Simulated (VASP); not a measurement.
# ScGa3 with LDA: from relaxation to properties, part 5 of 5

How well does LDA reproduce what experiment finds for ScGa3? The cell is relaxed first, and properties follow on it. The start is a cell from a database of measured crystal structures.

VASP 6.6.1; LDA; plane waves and PAW (Sc_sv, Ga_d).

Still holding for the runs below: Spin-orbit coupling is off here; it would split degenerate levels.

So far. Step 7 (Total and projected DOS (LDA)): The finer mesh and the other smearing move the Fermi level by +0.02 eV from the 7×7×7 run, a small shift, which tests the Fermi level alone. Of the states within 0.3 eV of the Fermi level, the largest shares in the PAW spheres are Sc d 25 %, Ga p 23 % and Ga s 14 %. The rest lies in smaller channels or between the spheres. The relaxed cell has a = 3.992 Å (conventional setting).

**9. Optical spectrum (LDA)**

LOPTICS sums transitions from filled to empty bands. NBANDS is raised for it.

File INCAR:

```
SYSTEM = ScGa3
PREC = Accurate
ENCUT = 400
EDIFF = 1E-06
NELM = 100
ISMEAR = 1
SIGMA = 0.2
LREAL = .FALSE.
ALGO = Normal
GGA = CA
NBANDS = 57
LASPH = .TRUE.
LORBIT = 11
LWAVE = .FALSE.
LCHARG = .FALSE.
KPAR = 4
LOPTICS = .TRUE.
NEDOS = 1500
CSHIFT = 0.1
```

File POSCAR:

```
ScGa3
1.0
    3.9918721828      0.0000000000      0.0000000000
    0.0000000000      3.9918721828      0.0000000000
    0.0000000000      0.0000000000      3.9918721828
Sc Ga
1 3
Direct
    0.0000000000      0.0000000000      0.0000000000
    0.0000000000      0.5000000000      0.5000000000
    0.5000000000      0.0000000000      0.5000000000
    0.5000000000      0.5000000000      0.0000000000
```

File KPOINTS:

```
Automatic mesh
0
Gamma
10 10 10
0 0 0
```

The projector-augmented-wave data sets are Sc_sv and Ga_d (LDA family, release 64).

On the command line:

```console
mpirun -np 4 vasp_std
```

Log:

```text
[... set-up lines as in an earlier step ...]
 entering main loop
       N       E                     dE             d eps       ncg     rms          rms(c)
DAV:   1     0.409586971450E+03    0.40959E+03   -0.14636E+04  7946   0.135E+03
DAV:   2     0.376095764297E+02   -0.37198E+03   -0.33820E+03  6384   0.387E+02
DAV:   3    -0.189361989335E+02   -0.56546E+02   -0.55252E+02  7154   0.111E+02
DAV:   4    -0.208320754966E+02   -0.18959E+01   -0.18908E+01  8266   0.239E+01
DAV:   5    -0.208712039839E+02   -0.39128E-01   -0.39122E-01  8087   0.334E+00    0.930E+00
DAV:   6    -0.199376391612E+02    0.93356E+00   -0.92525E-01  8736   0.860E+00    0.322E+00
DAV:   7    -0.198536585069E+02    0.83981E-01   -0.67320E-02  9254   0.215E+00    0.176E+00
DAV:   8    -0.198281112987E+02    0.25547E-01   -0.26361E-02  9463   0.894E-01    0.241E-01
DAV:   9    -0.198269574192E+02    0.11539E-02   -0.52753E-03  8663   0.570E-01    0.816E-02
DAV:  10    -0.198269635719E+02   -0.61527E-05   -0.73259E-04  9078   0.192E-01    0.749E-02
DAV:  11    -0.198268401214E+02    0.12345E-03   -0.20649E-04  8632   0.105E-01    0.715E-03
DAV:  12    -0.198268394827E+02    0.63879E-06   -0.88887E-06  9664   0.190E-02
   1 F= -.19826839E+02 E0= -.19826491E+02  d E =-.104484E-02
 optical routines
 imaginary and real dielectric function
 recalculating local potential from charge density
 direction            1
 direction            2
 direction            3
```

Run time: 39 s. Hardware: 4 MPI ranks of Intel Xeon Platinum 8488C (Sapphire Rapids), shared host; peak memory 1.4 GiB; 2.6 min of CPU time.

OUTCAR, selected parts (step 9):

```text
   k-points           NKPTS =     56   k-points in BZ     NKDIM =     56   number of bands    NBANDS=     57

   NELECT =      50.0000    total number of electrons

 E-fermi :   6.9895

 k-point     1 :       0.0000    0.0000    0.0000
  band No.  band energies     occupation
    ...
     21       3.7064      2.00000
     22       3.7064      2.00000
     23       4.8521      2.00000
     24       4.8521      2.00000
     25       4.8521      2.00000
     26       8.7684     -0.00000
     27       8.7684     -0.00000
     28       8.7684     -0.00000
     29      10.2156     -0.00000
     30      10.8340     -0.00000
    ...

  Total        0.1056569      0.1056569      0.1056569      0.0000000     -0.0000000      0.0000000
  in kB        2.6612076      2.6612076      2.6612076      0.0000000     -0.0000000      0.0000000
  external PRESSURE =       2.6612076 kB  Pullay stress =       0.0000000 kB

  FREE ENERGIE OF THE ION-ELECTRON SYSTEM (eV)
  ---------------------------------------------------
  free  energy   TOTEN  =       -19.8268394827 eV

  energy  without entropy=      -19.8257946400  energy(sigma->0) =      -19.82649120

 plasma frequency squared (from intraband transitions) (eV^2)
  --------------------------------------------------------------------------------------
      48.599       0.000       0.000
       0.000      48.599      -0.000
       0.000      -0.000      48.599

[... 8 parts as in an earlier step ...]

[... 9 further parts left out ...]
```

These are independent-particle spectra without excitons or local fields, and fine structure depends on the mesh and on CSHIFT. The intraband (Drude) part is not in this spectrum.

This step gave:

```
SCF cycles              : 12
bands                   : 57
energy at zero smearing : -19.83 eV
pressure                : 0.2661 GPa
```

The imaginary dielectric function, xx by photon energy; read off at these points:

```tsv
photon energy (eV)	imaginary dielectric function, xx
0.00	0
0.50	4.86
0.84	23.4
1.00	20.3
1.50	34.1
1.81	46.9
2.00	38.5
2.50	20.4
3.00	15.8
3.50	11.9
4.00	11.6
4.50	12.8
5.00	10.5
5.50	7.84
6.00	7.28
6.50	4.33
7.00	3.28
7.50	2.17
8.00	1.65
8.50	1.30
9.00	1.13
9.50	0.795
10.00	0.614
10.50	0.461
11.00	0.401
11.50	0.383
12.00	0.211
12.50	0.180
13.00	0.186
13.50	0.161
14.00	0.145
14.50	0.153
15.00	0.197
15.50	0.288
16.00	0.318
16.50	0.245
17.00	0.310
17.50	0.294
18.00	0.199
18.50	0.219
19.00	0.224
19.50	0.206
20.00	0.204
20.50	0.246
21.00	0.222
21.50	0.222
22.00	0.233
22.50	0.250
23.00	0.275
23.50	0.215
24.00	0.179
24.50	0.230
```

Real dielectric function, xx against photon energy:

photon energy (eV), real dielectric function, xx and a bar from the least value:
```
        0       42.2 ##############################
        1       29.8 ######################
        2       -0.5 ###
        3       -3.1 ##
        4        0.6 ####
        5       -5.5 
        6       -5.5 
        7       -4.6 #
        8       -3.3 #
        9       -2.2 ##
       10       -1.6 ##
       11       -1.0 ###
       12       -0.6 ###
       13       -0.2 ###
       14        0.0 ####
       15        0.3 ####
       16        0.3 ####
       17        0.5 ####
       18        0.5 ####
       19        0.6 ####
       20        0.7 ####
       21        0.7 ####
       22        0.8 ####
       23        0.8 ####
       24        0.8 ####
```

**10. Results**

| Property | Result |
| --- | --- |
| relaxed volume | 15.90 Å³/atom |
| relaxed conventional cell a, b, c | 3.992, 3.992, 3.992 Å |
| space group after relaxing, within 0.02 Å | Pm-3m (No. 221) |
| band gap | none, a metal |
| DOS at the Fermi level | 1.87 states/eV/cell |
| highest zone-centre mode | 269 cm⁻¹ |

In words: With LDA, ScGa3 relaxes to 15.90 Å³/atom in space group Pm-3m (held by the symmetry of the run) and comes out as a metal. Against the listed cell the volume lies -7.4 %. Band structure (LDA): Of the bands kept, 2 cross the Fermi level on this path. Zone-centre phonons (LDA): The highest mode in this list at Γ, 268.7 cm⁻¹, has its largest share on Sc (69 % of the kinetic energy). Spin-orbit coupling is left out; it would split some degenerate bands. The k-sampling is coarse for a metal, so the Fermi level, pressures and the shape of the cell carry errors. Modes at Γ alone can't show that the crystal is stable at other wave vectors. No search among competing phases was made, and a listed structure need not be the one stable at ambient conditions. All values are for a static lattice at zero temperature.

Comparison with the measured values:

```
              quantity  measured             LDA
lattice constant a (Å)    4.0919  3.992 (-2.4 %)
```

Measured values from arxiv:1205.6836 (2012).

Verdict: The lattice constant a is off by -2.4 %: a clear miss. The grades are ours: good and fair within 0.7 and 1.5 % for the lattice constant a. For lattice constants the calculation has a static lattice, without zero-point motion or thermal expansion.

[Lines on the potential files, build, host, timing and source positions are cut from VASP's logs without a mark.]

[Logs are printed without paths, hosts, clocks, repeated set-up lines and the standing remarks that a program may print on its own settings, such as how far it seeks lower states.]

[Hosts, paths, dates, database ids (printed as entryN), source tags and the programs' standing remarks are cut or masked in the printed files.]

[A measured line is paired with the nearest computed mode of its activity, which favours agreement.]

[In band tables of VASP the shares of atoms and orbitals are scaled to a sum of 1 inside the atoms' spheres.]
